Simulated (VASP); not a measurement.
# MgAu: single point with r2SCAN

MgAu:

```
Mg Au
1.0
     3.27154    0.00000    0.00000
     0.00000    3.27154    0.00000
     0.00000    0.00000    3.27154
Mg Au
1 1
Direct
  0.50000 0.50000 0.50000
  0.00000 0.00000 0.00000
```

```yaml
Program: VASP 6.6.1
Task: single point
Functional: r2SCAN
Potentials_or_basis: VASP PAW PBE potentials, release 64 (Mg, Au)
Cutoff: 520 eV
k_mesh: 14 × 14 × 14
Occupations: gaussian, width 0.1 eV
Spin: no spin polarisation
Dipole_correction: no
Further_INCAR_settings: ALGO = Normal; EDIFF = 1e-07; NBANDS = 14
```

```json
{
 "Pressure": "-0.5 GPa",
 "Band gap on the k mesh": "none (metal or under the smearing width)"
}
```

Levels at points of the mesh, in eV from the Fermi level:
```
           k point  band 4  band 5  band 6  band 7  band 8  band 9
(0.00, 0.00, 0.00)   -4.28   -4.28   -4.28    5.72    5.72    5.72
(0.50, 0.00, 0.00)   -5.00   -4.38   -4.19   -2.73    7.91    8.93
(0.50, 0.50, 0.00)   -4.89   -3.53   -1.41   -1.41   -0.67    4.36
(0.50, 0.50, 0.50)   -3.49   -3.49    2.03    2.03    2.03    2.63
```

Wall time 61 s on 1 thread of Intel(R) Xeon(R) Platinum 8559C (Emerald Rapids), on a shared host, peak memory 0.19 GiB.

Caveat: the PAW data sets were made with another functional, which shifts forces and pressure a little. Spin-orbit coupling is left out, which matters for the levels of Au.
